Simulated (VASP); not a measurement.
# KPtO3 (Pm-3m) in VASP: a series of runs, part 2 of 2

VASP 6.6.1. Earlier steps stand in the parts before.

## (5) Single point, PBEsol

This run uses another cell than the first one, of 13.58 Å³/atom, 1.079 times its volume.

Input file INCAR:

```
PREC = Accurate ; ENCUT = 520
EDIFF = 1E-7 ; ISMEAR = 1
SIGMA = 0.1 ; LREAL = F
LASPH = T ; NELM = 80
ALGO = Normal ; ISIF = 2
LWAVE = F ; LCHARG = T
GGA = PS ; LELF = T
LVHAR = T ; NBANDS = 26
```

Input file KPOINTS:

```
regular mesh
0
Gamma
  6 6 6
```

Input file POSCAR:

```
KPtO3
1.0
    4.0798539298      0.0000000000      0.0000000000
    0.0000000000      4.0798539298      0.0000000000
    0.0000000000      0.0000000000      4.0798539298
K Pt O
1 1 3
Direct
    0.5000000000      0.5000000000      0.5000000000
    0.0000000000      0.0000000000      0.0000000000
    0.0000000000      0.5000000000      0.0000000000
    0.5000000000      0.0000000000      0.0000000000
    0.0000000000      0.0000000000      0.5000000000
```

Potentials or basis: VASP PAW PBE potentials, release 64 (K_sv, Pt, O).

The run is started by

```bash
$ cat potpaw_PBE.64/K_sv/POTCAR potpaw_PBE.64/Pt/POTCAR potpaw_PBE.64/O/POTCAR > POTCAR
$ mpirun -np 1 vasp_std > vasp.out
```

OUTCAR:

```text
PREC = Accurate
   ENCUT = 520
   EDIFF = 1E-7
   ISMEAR = 1
   LREAL = F
   LASPH = T
   NELM = 80
   ISIF = 2
   GGA = PS

 ion  position               nearest neighbor table
   1  0.500  0.500  0.500-   3 2.88   4 2.88   5 2.88   3 2.88   4 2.88   4 2.88   5 2.88   4 2.88
                             3 2.88   5 2.88   3 2.88   5 2.88   2 3.53   2 3.53   2 3.53   2 3.53
   2  0.000  0.000  0.000-   3 2.04   4 2.04   5 2.04   5 2.04   3 2.04   4 2.04   1 3.53   1 3.53
                             1 3.53   1 3.53   1 3.53   1 3.53   1 3.53   1 3.53
   3  0.000  0.500  0.000-   2 2.04   2 2.04   1 2.88   1 2.88   1 2.88   1 2.88
   4  0.500  0.000  0.000-   2 2.04   2 2.04   1 2.88   1 2.88   1 2.88   1 2.88
   5  0.000  0.000  0.500-   2 2.04   2 2.04   1 2.88   1 2.88   1 2.88   1 2.88

  LATTYP: Found a simple cubic cell.
 ALAT       =     4.0798539298

  Lattice vectors:

 A1 = (   4.0798539298,   0.0000000000,   0.0000000000)
 A2 = (   0.0000000000,   4.0798539298,   0.0000000000)
 A3 = (   0.0000000000,   0.0000000000,   4.0798539298)

Analysis of symmetry for initial positions (statically):
=====================================================================
 Subroutine PRICEL returns:
 Original cell was already a primitive cell.

 Routine SETGRP: Setting up the symmetry group for a
 simple cubic supercell.

 Subroutine GETGRP returns: Found 48 space group operations
 (whereof 48 operations were pure point group operations)
 out of a pool of 48 trial point group operations.

The static configuration has the point symmetry O_h .

Analysis of symmetry for dynamics (positions and initial velocities):
=====================================================================
 Subroutine PRICEL returns:
 Original cell was already a primitive cell.

 Routine SETGRP: Setting up the symmetry group for a
 simple cubic supercell.

 Subroutine GETGRP returns: Found 48 space group operations
 (whereof 48 operations were pure point group operations)
 out of a pool of 48 trial point group operations.

The dynamic configuration has the point symmetry O_h .

 Subroutine INISYM returns: Found 48 space group operations
 (whereof 48 operations are pure point group operations),
 and found     1 'primitive' translations

----------------------------------------------------------------------------------------

                                     Primitive cell

  volume of cell :      67.9100

  direct lattice vectors                    reciprocal lattice vectors
     4.079853930  0.000000000  0.000000000     0.245106814  0.000000000  0.000000000
     0.000000000  4.079853930  0.000000000     0.000000000  0.245106814  0.000000000
     0.000000000  0.000000000  4.079853930     0.000000000  0.000000000  0.245106814

  length of vectors
     4.079853930  4.079853930  4.079853930     0.245106814  0.245106814  0.245106814

  position of ions in fractional coordinates (direct lattice)
     0.500000000  0.500000000  0.500000000
     0.000000000  0.000000000  0.000000000
     0.000000000  0.500000000  0.000000000
     0.500000000  0.000000000  0.000000000
     0.000000000  0.000000000  0.500000000

  ion indices of the primitive-cell ions
   primitive index   ion index
                 1           1
                 2           2
                 3           3
                 4           4
[... 27 lines left out ...]

 Following reciprocal coordinates:
            Coordinates               Weight
  0.000000  0.000000  0.000000      1.000000
  0.166667  0.000000  0.000000      6.000000
  0.333333  0.000000  0.000000      6.000000
  0.500000  0.000000  0.000000      3.000000
  0.166667  0.166667  0.000000     12.000000
  0.333333  0.166667  0.000000     24.000000
[... 12 lines left out ...]
  0.500000  0.500000  0.333333      6.000000
  0.500000  0.500000  0.500000      1.000000
   k-points           NKPTS =     20   k-points in BZ     NKDIM =     20   number of bands    NBANDS=     26
   number of dos      NEDOS =    301   number of ions     NIONS =      5
   total plane-waves  NPLWV =  27000
   dimension x,y,z NGX =    30 NGY =   30 NGZ =   30
   dimension x,y,z NGXF=    60 NGYF=   60 NGZF=   60
   ions per type =               1   1   3
   NGX,Y,Z   is equivalent  to a cutoff of  12.22, 12.22, 12.22 a.u.
   NGXF,Y,Z  is equivalent  to a cutoff of  24.45, 24.45, 24.45 a.u.
 SYSTEM =  unknown system
   PREC   = accura    normal or accurate (medium, high low for compatibility)
   ISTART =      0    job   : 0-new  1-cont  2-samecut
   ICHARG =      2    charge: 1-file 2-atom 10-const
   ISPIN  =      1    spin polarized calculation?
   LNONCOLLINEAR =      F non collinear calculations
   LSORBIT =      F    spin-orbit coupling
   LASPH  =      T    aspherical Exc in radial PAW
   ENCUT  =  520.0 eV  38.22 Ry    6.18 a.u.   7.59  7.59  7.59*2*pi/ulx,y,z
   NELM   =     80;   NELMIN=  2; NELMDL= -5     # of ELM steps
   EDIFF  = 0.1E-06   stopping-criterion for ELM
   LREAL  =      F    real-space projection
   EDIFFG = 0.1E-05   stopping-criterion for IOM
   NSW    =      0    number of steps for IOM
   IBRION =     -1    ionic relax: 0-MD 1-quasi-New 2-CG
   NFREE  =      0    steps in history (QN), initial steepest desc. (CG)
   ISIF   =      2    stress and relaxation
   ISYM   =      2    0-nonsym 1-usesym 2-fastsym
   POTIM  = 0.5000    time-step for ionic-motion
   TEBEG  =    0.0;   TEEND  =   0.0 temperature during run
   PSTRESS=    0.0 pullay stress
   NELECT =      37.0000    total number of electrons
   NUPDOWN=      -1.0000    fix difference up-down
   EMIN   =  10.00;   EMAX   =-10.00  energy-range for DOS
   EFERMI =   0.00;   METHOD = LEGACY
   ISMEAR =     1;   SIGMA  =   0.10  broadening in eV -4-tet -1-fermi 0-gaus
   EFERMI_NEDOS =   21; number of points for ismear=-14 and -15
   IALGO  =     38    algorithm
   IMIX   =      4    mixing-type and parameters
     AMIX     =   0.40;   BMIX     =  1.00
     AMIX_MAG =   1.60;   BMIX_MAG =  1.00
  volume/ion in A,a.u.               =      13.58        91.66
  Fermi-wavevector in a.u.,A,eV,Ry     =   1.337101  2.526754 24.325018  1.787838
  Thomas-Fermi vector in A             =   2.465676
   LORBIT       =      0    0 simple, 1 ext, 2 COOP (PROOUT), +10 PAW based schemes
   GGA     = PS    functional components
   LHFCALC =     F    Hartree Fock is set to
   AEXX    =    0.0000 exact exchange contribution
   IVDW    =     0    specifies the selected vdW correction
   LEPSILON=     F    determine dielectric tensor
   LRPA    =     F    only Hartree local field effects (RPA)
 non-spin polarized calculation
 Methfessel and Paxton  Order N= 1 SIGMA  =   0.10
  energy-cutoff  :      520.00
  volume of cell :       67.91
 maximum number of plane-waves:      1856
   NGX = 15   NGY = 15   NGZ = 15

 number of electron      36.9999982 magnetization

 Free energy of the ion-electron system (eV)
  ---------------------------------------------------
  ext. energy  EPLUGINS =         0.00000000
  ---------------------------------------------------
  free energy    TOTEN  =       -26.60729118 eV

  energy without entropy =      -26.60801255  energy(sigma->0) =      -26.60753163

 E-fermi :   2.4491     XC(G=0): -10.7545

 val. band max:        2.4434470059   @ k =   0.3333   0.3333   0.3333
 cond. band min:       2.4795719693   @ k =   0.5000   0.1667   0.1667
 fundamental gap:      0.0361249634
 Fermi energy:         2.4490622156

 k-point     1 :       0.0000    0.0000    0.0000
  band No.  band energies     occupation
      1     -24.9961      2.00000
      2     -15.6541      2.00000
      3     -14.7817      2.00000
      4     -14.7817      2.00000
      5      -8.5936      2.00000
      6      -8.5936      2.00000
[... 569 lines left out ...]
     25      12.7590      0.00000
     26      14.2402      0.00000

------------------------ aborting loop because EDIFF is reached ----------------------------------------

  FORCE on cell =-STRESS in cart. coord.  units (eV):
  Direction    XX          YY          ZZ          XY          YZ          ZX
  --------------------------------------------------------------------------------------
  -------------------------------------------------------------------------------------
  Total       -4.0933482     -4.0933482     -4.0933482      0.0000000      0.0000000      0.0000000
  in kB      -96.5729344    -96.5729344    -96.5729344      0.0000000      0.0000000      0.0000000
  external PRESSURE =     -96.5729344 kB  Pullay stress =       0.0000000 kB

 VOLUME and BASIS-vectors are now :
 -----------------------------------------------------------------------------
  energy-cutoff  :      520.00
  volume of cell :       67.91
      direct lattice vectors                 reciprocal lattice vectors
     4.079853930  0.000000000  0.000000000     0.245106814  0.000000000  0.000000000
     0.000000000  4.079853930  0.000000000     0.000000000  0.245106814  0.000000000
     0.000000000  0.000000000  4.079853930     0.000000000  0.000000000  0.245106814

 POSITION                                       TOTAL-FORCE (eV/Angst)
 -----------------------------------------------------------------------------------
      2.03993      2.03993      2.03993         0.000000      0.000000      0.000000
      0.00000      0.00000      0.00000         0.000000      0.000000      0.000000
      0.00000      2.03993      0.00000         0.000000      0.000000      0.000000
      2.03993      0.00000      0.00000         0.000000      0.000000      0.000000
      0.00000      0.00000      2.03993         0.000000      0.000000      0.000000
 -----------------------------------------------------------------------------------
    total drift:                                0.000000     -0.000000      0.000000

  FREE ENERGIE OF THE ION-ELECTRON SYSTEM (eV)
  ---------------------------------------------------
  free  energy   TOTEN  =       -26.6072911787 eV

  energy  without entropy=      -26.6080125454  energy(sigma->0) =      -26.60753163
```

Wall time 50 s (1 thread of Intel Xeon 8259CL, shared host); peak memory 0.19 GiB.

Results:

* Free energy: -26.6073 eV
* Pressure: -9.7 GPa

Caveat: the PAW data sets were made with another functional, which shifts forces and pressure a little; spin-orbit coupling is left out, which moves the levels of the heavy elements; an odd number of electrons without spin polarisation forces a metal; a magnetic or distorted state may lie lower.

## (6) Overview

```tsv
cell	gap on the mesh (eV)	pressure (GPa)
a = 3.978 Å, 5 atoms	none	-1.0
a = 4.012 Å, 5 atoms	none	-4.0
a = 4.046 Å, 5 atoms	none	-6.9
a = 4.080 Å, 5 atoms	none	-9.7
```

Alike in all rows: task single point; level PBEsol; potentials or basis VASP PAW PBE potentials, release 64 (K_sv, Pt, O); no spin polarisation; k mesh 6 × 6 × 6; cutoff (eV) 520; smearing methfessel-paxton 0.1 eV.

Caveats: the PAW data sets were made with another functional, which shifts forces and pressure a little; spin-orbit coupling is left out, which moves the levels of the heavy elements; an odd number of electrons without spin polarisation forces a metal; a magnetic or distorted state may lie lower.

Total energies depend on the potentials used, so only differences within one code and one set of settings carry meaning.
